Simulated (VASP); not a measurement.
# SrCuGe (P-6m2) in VASP: single point with PBEsol

Aim: the single point of SrCuGe with PBEsol.

Everything below comes from runs of VASP 6.6.1. Logs are shortened: lines on timing, memory, paths and dates and some standing lists are left out, and cuts for length are marked.

### Step 1. The cell of the first run

The structure is hexagonal, space group P-6m2 (No. 187). Conventional cell: a = 4.442 Å, b = 4.442 Å, c = 4.574 Å, α = 90.00°, β = 90.00°, γ = 120.00°. Within 4.6 Å of Sr (site symmetry -6m2) lie 6 Cu at 3.44 Å and 6 Ge at 3.44 Å and 8 Sr at 4.44 to 4.57 Å. Cu (site symmetry -6m2) has 3 Ge at 2.56 Å and 6 Sr at 3.44 Å within 3.5 Å. Within 3.5 Å of Ge (site symmetry -6m2) lie 3 Cu at 2.56 Å and 6 Sr at 3.44 Å.

### Step 2. Single point, PBEsol (strained)

The input, INCAR:

```
PREC     = Accurate       # precision mode
ENCUT    = 520            # plane-wave cutoff, eV
EDIFF    = 1E-6           # SCF threshold, eV
ISMEAR   = 0              # smearing method
SIGMA    = 0.1            # smearing width, eV
LREAL    = F              # projectors in reciprocal space
LASPH    = T              # aspherical terms in the spheres
NELM     = 100            # most SCF steps
ALGO     = Normal         # electronic algorithm
ISIF     = 2              # what is computed and relaxed
LWAVE    = F              # write WAVECAR
LCHARG   = T              # write CHGCAR
GGA      = PS             # functional
LELF     = T              # ELF
LVHAR    = T            
NBANDS   = 24             # bands
```

The input, KPOINTS:

```
Automatic mesh
0
Gamma
  12 12 10
```

The input, POSCAR:

```
SrCuGe
1.0
    4.4423965562      0.0000000000      0.0000000000
   -2.2211982781      3.8472282714      0.0000000000
    0.0000000000      0.0000000000      4.5740677215
Sr Cu Ge
1 1 1
Direct
    0.6666666700      0.3333333300      0.0000000000
    0.0000000000      0.0000000000      0.5000000000
    0.3333333300      0.6666666700      0.5000000000
```

Potentials or basis: VASP PAW PBE potentials, release 64 (Sr_sv, Cu, Ge_d).

Started as:

```sh
> cat potpaw_PBE.64/Sr_sv/POTCAR potpaw_PBE.64/Cu/POTCAR potpaw_PBE.64/Ge_d/POTCAR > POTCAR
> mpirun -np 1 vasp_std > vasp.out
```

OUTCAR:

```text
PREC = Accurate
   ENCUT = 520
   EDIFF = 1E-6
   ISMEAR = 0
   LREAL = F
   LASPH = T
   NELM = 100
   ISIF = 2
   GGA = PS

 ion  position               nearest neighbor table
   1  0.667  0.333  0.000-   2 3.44   2 3.44   3 3.44   3 3.44   3 3.44   3 3.44   2 3.44   2 3.44
                             2 3.44   2 3.44   3 3.44   3 3.44
   2  0.000  0.000  0.500-   3 2.56   3 2.56   3 2.56   1 3.44   1 3.44   1 3.44   1 3.44   1 3.44
                             1 3.44
   3  0.333  0.667  0.500-   2 2.56   2 2.56   2 2.56   1 3.44   1 3.44   1 3.44   1 3.44   1 3.44
                             1 3.44

  LATTYP: Found a hexagonal cell.
 ALAT       =     4.4423965562
 C/A-ratio  =     1.0296396694

  Lattice vectors:

 A1 = (   4.4423965562,   0.0000000000,   0.0000000000)
 A2 = (  -2.2211982781,   3.8472282714,   0.0000000000)
 A3 = (   0.0000000000,   0.0000000000,   4.5740677215)

Analysis of symmetry for initial positions (statically):
=====================================================================
 Subroutine PRICEL returns:
 Original cell was already a primitive cell.

 Routine SETGRP: Setting up the symmetry group for a
 hexagonal supercell.

 Subroutine GETGRP returns: Found 12 space group operations
 (whereof 12 operations were pure point group operations)
 out of a pool of 24 trial point group operations.

The static configuration has the point symmetry D_3h.

Analysis of symmetry for dynamics (positions and initial velocities):
=====================================================================
 Subroutine PRICEL returns:
 Original cell was already a primitive cell.

 Routine SETGRP: Setting up the symmetry group for a
 hexagonal supercell.

 Subroutine GETGRP returns: Found 12 space group operations
 (whereof 12 operations were pure point group operations)
 out of a pool of 24 trial point group operations.

The dynamic configuration has the point symmetry D_3h.

 Subroutine INISYM returns: Found 12 space group operations
 (whereof 12 operations are pure point group operations),
 and found     1 'primitive' translations

----------------------------------------------------------------------------------------

                                     Primitive cell

  volume of cell :      78.1750

  direct lattice vectors                    reciprocal lattice vectors
     4.442396556  0.000000000  0.000000000     0.225103722  0.129963695  0.000000000
    -2.221198278  3.847228271  0.000000000     0.000000000  0.259927389  0.000000000
     0.000000000  0.000000000  4.574067721     0.000000000  0.000000000  0.218623785

  length of vectors
     4.442396556  4.442396556  4.574067721     0.259927389  0.259927389  0.218623785

  position of ions in fractional coordinates (direct lattice)
     0.666666670  0.333333330  0.000000000
     0.000000000  0.000000000  0.500000000
     0.333333330  0.666666670  0.500000000

  ion indices of the primitive-cell ions
   primitive index   ion index
                 1           1
                 2           2
                 3           3

----------------------------------------------------------------------------------------

 KPOINTS: Automatic mesh

Automatic generation of k-mesh.
 Grid dimensions read from file:
 generate k-points for:   12   12   10

 Generating k-lattice:

  Cartesian coordinates                     Fractional coordinates (reciprocal lattice)
     0.018758644  0.010830308  0.000000000     0.083333333  0.000000000  0.000000000
     0.000000000  0.021660616  0.000000000     0.000000000  0.083333333  0.000000000
     0.000000000  0.000000000  0.021862379     0.000000000  0.000000000  0.100000000

  Length of vectors
     0.021660616  0.021660616  0.021862379

  Shift w.r.t. Gamma in fractional coordinates (k-lattice)
     0.000000000  0.000000000  0.000000000

 Subroutine IBZKPT returns following result:
 ===========================================

 Found    114 irreducible k-points:

 Following reciprocal coordinates:
            Coordinates               Weight
  0.000000  0.000000  0.000000      1.000000
  0.083333  0.000000  0.000000      6.000000
  0.166667  0.000000  0.000000      6.000000
  0.250000  0.000000  0.000000      6.000000
  0.333333  0.000000  0.000000      6.000000
  0.416667  0.000000  0.000000      6.000000
[... 16 lines left out ...]
  0.250000  0.000000  0.100000     12.000000
  0.333333  0.000000  0.100000     12.000000
 [... further k-points ...]
   k-points           NKPTS =    114   k-points in BZ     NKDIM =    114   number of bands    NBANDS=     24
   number of dos      NEDOS =    301   number of ions     NIONS =      3
   total plane-waves  NPLWV =  46656
   dimension x,y,z NGX =    36 NGY =   36 NGZ =   36
   dimension x,y,z NGXF=    72 NGYF=   72 NGZF=   72
   ions per type =               1   1   1
   NGX,Y,Z   is equivalent  to a cutoff of  13.47, 13.47, 13.08 a.u.
   NGXF,Y,Z  is equivalent  to a cutoff of  26.94, 26.94, 26.17 a.u.
 SYSTEM =  unknown system
   PREC   = accura    normal or accurate (medium, high low for compatibility)
   ISTART =      0    job   : 0-new  1-cont  2-samecut
   ICHARG =      2    charge: 1-file 2-atom 10-const
   ISPIN  =      1    spin polarized calculation?
   LNONCOLLINEAR =      F non collinear calculations
   LSORBIT =      F    spin-orbit coupling
   LASPH  =      T    aspherical Exc in radial PAW
   ENCUT  =  520.0 eV  38.22 Ry    6.18 a.u.   8.26  8.26  8.50*2*pi/ulx,y,z
   NELM   =    100;   NELMIN=  2; NELMDL= -5     # of ELM steps
   EDIFF  = 0.1E-05   stopping-criterion for ELM
   LREAL  =      F    real-space projection
   EDIFFG = 0.1E-04   stopping-criterion for IOM
   NSW    =      0    number of steps for IOM
   IBRION =     -1    ionic relax: 0-MD 1-quasi-New 2-CG
   NFREE  =      0    steps in history (QN), initial steepest desc. (CG)
   ISIF   =      2    stress and relaxation
   ISYM   =      2    0-nonsym 1-usesym 2-fastsym
   POTIM  = 0.5000    time-step for ionic-motion
   TEBEG  =    0.0;   TEEND  =   0.0 temperature during run
   PSTRESS=    0.0 pullay stress
   NELECT =      35.0000    total number of electrons
   NUPDOWN=      -1.0000    fix difference up-down
   EMIN   =  10.00;   EMAX   =-10.00  energy-range for DOS
   EFERMI =   0.00;   METHOD = LEGACY
   ISMEAR =     0;   SIGMA  =   0.10  broadening in eV -4-tet -1-fermi 0-gaus
   EFERMI_NEDOS =   21; number of points for ismear=-14 and -15
   IALGO  =     38    algorithm
   IMIX   =      4    mixing-type and parameters
     AMIX     =   0.40;   BMIX     =  1.00
     AMIX_MAG =   1.60;   BMIX_MAG =  1.00
  volume/ion in A,a.u.               =      26.06       175.85
  Fermi-wavevector in a.u.,A,eV,Ry     =   1.252396  2.366685 21.340669  1.568495
  Thomas-Fermi vector in A             =   2.386298
   LORBIT       =      0    0 simple, 1 ext, 2 COOP (PROOUT), +10 PAW based schemes
   GGA     = PS    functional components
   LHFCALC =     F    Hartree Fock is set to
   AEXX    =    0.0000 exact exchange contribution
   IVDW    =     0    specifies the selected vdW correction
   LEPSILON=     F    determine dielectric tensor
   LRPA    =     F    only Hartree local field effects (RPA)
 non-spin polarized calculation
 Gauss-broadening in eV      SIGMA  =   0.10
  energy-cutoff  :      520.00
  volume of cell :       78.17
 maximum number of plane-waves:      2135
 NGX is ok and might be reduce to    36
   NGX = 17   NGY = 17   NGZ = 17

 number of electron      34.9999987 magnetization

 Free energy of the ion-electron system (eV)
  ---------------------------------------------------
  ext. energy  EPLUGINS =         0.00000000
  ---------------------------------------------------
  free energy    TOTEN  =       -12.06952816 eV

  energy without entropy =      -12.06108537  energy(sigma->0) =      -12.06530677

 E-fermi :   3.1146     XC(G=0):  -9.5602

 val. band max:        3.1102580640   @ k =   0.0833   0.0000   0.0000
 cond. band min:       3.1153575369   @ k =   0.2500   0.1667   0.1000
 fundamental gap:      0.0050994729
 Fermi energy:         3.1146434063

 k-point     1 :       0.0000    0.0000    0.0000
  band No.  band energies     occupation
      1     -32.1389      2.00000
      2     -20.6034      2.00000
      3     -20.5939      2.00000
      4     -20.5939      2.00000
      5     -20.5780      2.00000
      6     -20.5780      2.00000
[... 16 lines left out ...]
     23       7.8899      0.00000
     24       7.8899      0.00000

 k-point     2 :       0.0833    0.0000    0.0000
  band No.  band energies     occupation
      1     -32.1384      2.00000
      2     -20.6033      2.00000
      3     -20.5940      2.00000
      4     -20.5939      2.00000
      5     -20.5780      2.00000
      6     -20.5779      2.00000
[... 16 lines left out ...]
     23       7.8572      0.00000
     24       7.9549      0.00000

 k-point     3 :       0.1667    0.0000    0.0000
  band No.  band energies     occupation
      1     -32.1373      2.00000
      2     -20.6031      2.00000
      3     -20.5942      2.00000
      4     -20.5940      2.00000
      5     -20.5781      2.00000
      6     -20.5776      2.00000
[... 16 lines left out ...]
     23       7.7724      0.00000
     24       8.0311      0.00000

 k-point     4 :       0.2500    0.0000    0.0000
  band No.  band energies     occupation
      1     -32.1358      2.00000
      2     -20.6028      2.00000
      3     -20.5944      2.00000
      4     -20.5940      2.00000
      5     -20.5783      2.00000
      6     -20.5772      2.00000
[... 16 lines left out ...]
     23       7.7481      0.00000
     24       7.8211      0.00000

 k-point     5 :       0.3333    0.0000    0.0000
  band No.  band energies     occupation
      1     -32.1343      2.00000
      2     -20.6025      2.00000
      3     -20.5947      2.00000
      4     -20.5941      2.00000
      5     -20.5785      2.00000
      6     -20.5768      2.00000
[... 451 lines left out ...]
 k-point    22 :       0.1667    0.0000    0.1000
  band No.  band energies     occupation
      1     -32.1371      2.00000
      2     -20.6030      2.00000
      3     -20.5942      2.00000
      4     -20.5940      2.00000
      5     -20.5781      2.00000
      6     -20.5776      2.00000
[... 16 lines left out ...]
     23       8.1467      0.00000
     24       8.3088      0.00000

 k-point    23 :       0.2500    0.0000    0.1000
  band No.  band energies     occupation
      1     -32.1356      2.00000
      2     -20.6027      2.00000
      3     -20.5944      2.00000
      4     -20.5941      2.00000
      5     -20.5783      2.00000
      6     -20.5772      2.00000
[... 16 lines left out ...]
     23       8.2557      0.00000
     24       8.2811      0.00000

 k-point    24 :       0.3333    0.0000    0.1000
  band No.  band energies     occupation
      1     -32.1341      2.00000
      2     -20.6024      2.00000
      3     -20.5947      2.00000
      4     -20.5941      2.00000
      5     -20.5785      2.00000
      6     -20.5768      2.00000
[... 16 lines left out ...]
     23       8.2739      0.00000
     24       8.4882      0.00000

 [... further k-points ...]
[... 5 lines left out ...]
  --------------------------------------------------------------------------------------
  -------------------------------------------------------------------------------------
  Total       -3.5832629     -3.5832629     -2.1418751      0.0000000      0.0000000      0.0000000
  in kB      -73.4380931    -73.4380931    -43.8972045      0.0000000      0.0000000      0.0000000
  external PRESSURE =     -63.5911302 kB  Pullay stress =       0.0000000 kB

 VOLUME and BASIS-vectors are now :
 -----------------------------------------------------------------------------
  energy-cutoff  :      520.00
  volume of cell :       78.17
      direct lattice vectors                 reciprocal lattice vectors
     4.442396556  0.000000000  0.000000000     0.225103722  0.129963695  0.000000000
    -2.221198278  3.847228271  0.000000000     0.000000000  0.259927389  0.000000000
     0.000000000  0.000000000  4.574067721     0.000000000  0.000000000  0.218623785

 POSITION                                       TOTAL-FORCE (eV/Angst)
 -----------------------------------------------------------------------------------
      2.22120      1.28241      0.00000         0.000000     -0.000000      0.000000
      0.00000      0.00000      2.28703        -0.000000      0.000000      0.000000
     -0.00000      2.56482      2.28703        -0.000000     -0.000000      0.000000
 -----------------------------------------------------------------------------------
    total drift:                               -0.000002      0.000001      0.000000

  FREE ENERGIE OF THE ION-ELECTRON SYSTEM (eV)
  ---------------------------------------------------
  free  energy   TOTEN  =       -12.0695281647 eV

  energy  without entropy=      -12.0610853725  energy(sigma->0) =      -12.06530677
```

It took 6.8 min on 1 thread of Intel Xeon Platinum 8259CL at 2.50GHz (Skylake/Cascade Lake), shared host; peak memory 0.38 GiB.

Results:

| Property | Result |
| --- | --- |
| Free energy | -12.0695 eV |
| Pressure | -6.4 GPa |
| Band gap on the k mesh | zero (an odd number of electrons rules out a gap without spin polarisation) |

Caveat: the cell differs from its parent crystal (strained); the pressure is far from zero, so the cell isn’t at rest at this level; the potentials were made for another functional, which shifts forces and pressure.
